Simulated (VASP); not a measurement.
# ZrSiS: how numerical settings change the zone-centre modes

Aim: test the modes of ZrSiS against the numerical settings. The starting structure is a measured crystal structure from the Crystallography Open Database.

Method: Kohn-Sham DFT with plane waves and PAW; LDA, in VASP 6.6.1.

### Step 1. Starting point

It takes space group P4/nmm (No. 129, tetragonal). Conventional cell: a = 3.544 Å, b = 3.544 Å, c = 8.055 Å, α = 90.00°, β = 90.00°, γ = 90.00°. Nearest to Zr lie 5 S at 2.65 to 2.82 Å and 4 Si at 2.82 Å. S has 5 Zr at 2.65 to 2.82 Å nearest. Nearest to Si lie 4 Si at 2.51 Å and 4 Zr at 2.82 Å. Farther neighbours and most contacts between anions are not listed.

Coordinates:

```cif
data_structure
_symmetry_space_group_name_H-M 'P 1'
_symmetry_Int_Tables_number 1
_cell_length_a 3.5440
_cell_length_b 3.5440
_cell_length_c 8.0550
_cell_angle_alpha 90.000
_cell_angle_beta 90.000
_cell_angle_gamma 90.000
_cell_volume 101.17
loop_
_atom_site_label
_atom_site_type_symbol
_atom_site_fract_x
_atom_site_fract_y
_atom_site_fract_z
_atom_site_occupancy
Zr1 Zr 0.50000 0.00000 0.72750 1
Zr2 Zr 0.00000 0.50000 0.27250 1
S3 S 0.50000 0.00000 0.37800 1
S4 S 0.00000 0.50000 0.62200 1
Si5 Si 0.50000 0.50000 0.00000 1
Si6 Si 0.00000 0.00000 0.00000 1
```

### Step 2. Reference modes

The cell comes from a relaxation at this level, not shown (97.72 Å³).

INCAR

```
SYSTEM = ZrSiS
PREC = Accurate
ENCUT = 450
EDIFF = 1E-08
NELM = 100
ISMEAR = 0
SIGMA = 0.05
LREAL = .FALSE.
ALGO = Normal
GGA = CA
NBANDS = 28
LASPH = .TRUE.
LORBIT = 11
LWAVE = .FALSE.
LCHARG = .FALSE.
KPAR = 8
IBRION = 6
NFREE = 2
POTIM = 0.015
NSW = 1
ISIF = 2
```

POSCAR

```
ZrSiS
1.0
    3.4962769938      0.0000000000      0.0000000000
    0.0000000000      3.4962769938      0.0000000000
    0.0000000000      0.0000000000      7.9941017458
Zr S Si
2 2 2
Direct
    0.5000000000      0.0000000000      0.7291061012
    0.0000000000      0.5000000000      0.2708938988
    0.5000000000      0.0000000000      0.3797797695
    0.0000000000      0.5000000000      0.6202202305
    0.5000000000      0.5000000000      0.0000000000
    0.0000000000      0.0000000000      0.0000000000
```

KPOINTS

```
Automatic mesh
0
Gamma
8 8 4
0 0 0
```

Potentials, in the order of the species: Zr_sv, S and Si (LDA family, release 64).

The run is started by

```bash
mpirun -np 8 vasp_std
```

The program printed:

```text
[banner, memory and clock lines left out]
running    8 mpi-ranks, on    1 nodes
 distrk:  each k-point on    1 cores,    8 groups
 distr:  one band on    1 cores,    1 groups

 POSCAR found type information on POSCAR ZrS Si
 POSCAR found :  3 types and       6 ions
|                                                                             |
|           W    W    AA    RRRRR   N    N  II  N    N   GGGG   !!!           |
|           W    W   A  A   R    R  NN   N  II  NN   N  G    G  !!!           |
|           W    W  A    A  R    R  N N  N  II  N N  N  G       !!!           |
|           W WW W  AAAAAA  RRRRR   N  N N  II  N  N N  G  GGG   !            |
|           WW  WW  A    A  R   R   N   NN  II  N   NN  G    G                |
|           W    W  A    A  R    R  N    N  II  N    N   GGGG   !!!           |
|                                                                             |
|     For optimal performance we recommend to set                             |
|       NCORE = 2 up to number-of-cores-per-socket                            |
|     NCORE specifies how many cores store one orbital (NPAR=cpu/NCORE).      |
|     This setting can greatly improve the performance of VASP for DFT.       |
|     The default, NCORE=1 might be grossly inefficient on modern             |
|     multi-core architectures or massively parallel machines. Do your        |
|     Unfortunately you need to use the default for GW and RPA                |
|     calculations (for HF NCORE is supported but not extensively tested      |
|     yet).                                                                   |
|                                                                             |

 LDA part: xc-table for (Slater(with rela. corr.)+CA(PZ))
 , standard interpolation
 POSCAR, INCAR and KPOINTS ok, starting setup
 FFT: planning ... GRIDC
 FFT: planning ... GRID_SOFT
 FFT: planning ... GRID
 WAVECAR not read
 entering main loop
       N       E                     dE             d eps       ncg     rms          rms(c)
DAV:   1     0.298063483577E+03    0.29806E+03   -0.20470E+04  2520   0.132E+03
DAV:   2    -0.251220444544E+02   -0.32319E+03   -0.31593E+03  3072   0.352E+02
DAV:   3    -0.495053368254E+02   -0.24383E+02   -0.24189E+02  4236   0.782E+01
DAV:   4    -0.508186798277E+02   -0.13133E+01   -0.13105E+01  3632   0.169E+01
DAV:   5    -0.508738865064E+02   -0.55207E-01   -0.55196E-01  3736   0.284E+00    0.247E+01
DAV:   6    -0.480910800473E+02    0.27828E+01   -0.12195E+01  2968   0.158E+01    0.110E+01
DAV:   7    -0.480814054647E+02    0.96746E-02   -0.94819E-01  3916   0.439E+00    0.471E+00
DAV:   8    -0.480636559606E+02    0.17750E-01   -0.69372E-02  3108   0.145E+00    0.398E-01
DAV:   9    -0.480629044145E+02    0.75155E-03   -0.67446E-03  3812   0.397E-01    0.213E-01
DAV:  10    -0.480629039932E+02    0.42129E-06   -0.71353E-04  3364   0.193E-01    0.587E-02
DAV:  11    -0.480629072566E+02   -0.32633E-05   -0.62630E-05  3704   0.542E-02    0.259E-02
DAV:  12    -0.480629060707E+02    0.11858E-05   -0.41618E-06  3264   0.140E-02    0.108E-02
DAV:  13    -0.480629059197E+02    0.15105E-06   -0.19474E-06  3816   0.883E-03    0.132E-03
DAV:  14    -0.480629058965E+02    0.23202E-07   -0.17243E-07  3188   0.273E-03    0.676E-04
DAV:  15    -0.480629058959E+02    0.60891E-09   -0.13559E-08  2164   0.630E-04
   1 F= -.48062906E+02 E0= -.48062418E+02  d E =-.976083E-03
[... from here on, the cycles between the ionic steps are left out ...]
   2 F= -.48061675E+02 E0= -.48061188E+02  d E =-.974509E-03
   3 F= -.48061675E+02 E0= -.48061188E+02  d E =-.974505E-03
   4 F= -.48061144E+02 E0= -.48060708E+02  d E =-.871387E-03
   5 F= -.48061143E+02 E0= -.48060594E+02  d E =-.109646E-02
   6 F= -.48061876E+02 E0= -.48061388E+02  d E =-.974186E-03
   7 F= -.48061876E+02 E0= -.48061388E+02  d E =-.974187E-03
   8 F= -.48061955E+02 E0= -.48061457E+02  d E =-.996367E-03
   9 F= -.48061961E+02 E0= -.48061475E+02  d E =-.972732E-03
  10 F= -.48061973E+02 E0= -.48061483E+02  d E =-.979757E-03
  11 F= -.48061973E+02 E0= -.48061483E+02  d E =-.979760E-03
  12 F= -.48061802E+02 E0= -.48061313E+02  d E =-.978654E-03
 Finite differences progress:
  Degree of freedom:   6/  6
  Displacement:        1/  2
  Total:              11/ 12
 bond charge predicted
       N       E                     dE             d eps       ncg     rms          rms(c)
DAV:   1    -0.480621070872E+02   -0.30509E-03   -0.18131E-01  4556   0.136E+00    0.311E-01
DAV:   2    -0.480618980561E+02    0.20903E-03   -0.10797E-02  5492   0.512E-01    0.140E-01
DAV:   3    -0.480618233844E+02    0.74672E-04   -0.69404E-04  5468   0.155E-01    0.823E-02
DAV:   4    -0.480618032491E+02    0.20135E-04   -0.18124E-04  4812   0.600E-02    0.122E-02
DAV:   5    -0.480618021348E+02    0.11143E-05   -0.13057E-05  5136   0.196E-02    0.662E-03
DAV:   6    -0.480618020466E+02    0.88182E-07   -0.10934E-06  5852   0.513E-03    0.199E-03
DAV:   7    -0.480618020043E+02    0.42345E-07   -0.22938E-07  5328   0.242E-03    0.813E-04
DAV:   8    -0.480618020047E+02   -0.44838E-09   -0.19633E-08  3996   0.705E-04
  13 F= -.48061802E+02 E0= -.48061313E+02  d E =-.978661E-03
 Finite differences progress:
  Degree of freedom:   6/  6
  Displacement:        2/  2
  Total:              12/ 12
```

Elapsed: 2 min, on 8 MPI ranks of Intel Xeon 6975P-C (Granite Rapids), shared host; peak memory 3.5 GiB; 16 min of CPU time.

The logs omit lines about the potential files and the build; timing stands in the text.

(Part 1 of 3 ends here.)

[Lines on the potential files, build, host, timing and source positions are cut from VASP's logs without a mark.]

[Logs are printed without paths, hosts, clocks, repeated set-up lines and the standing remarks that a program may print on its own settings, such as how far it seeks lower states.]

[Hosts, paths, dates, database ids (printed as entryN), source tags and the programs' standing remarks are cut or masked in the printed files.]
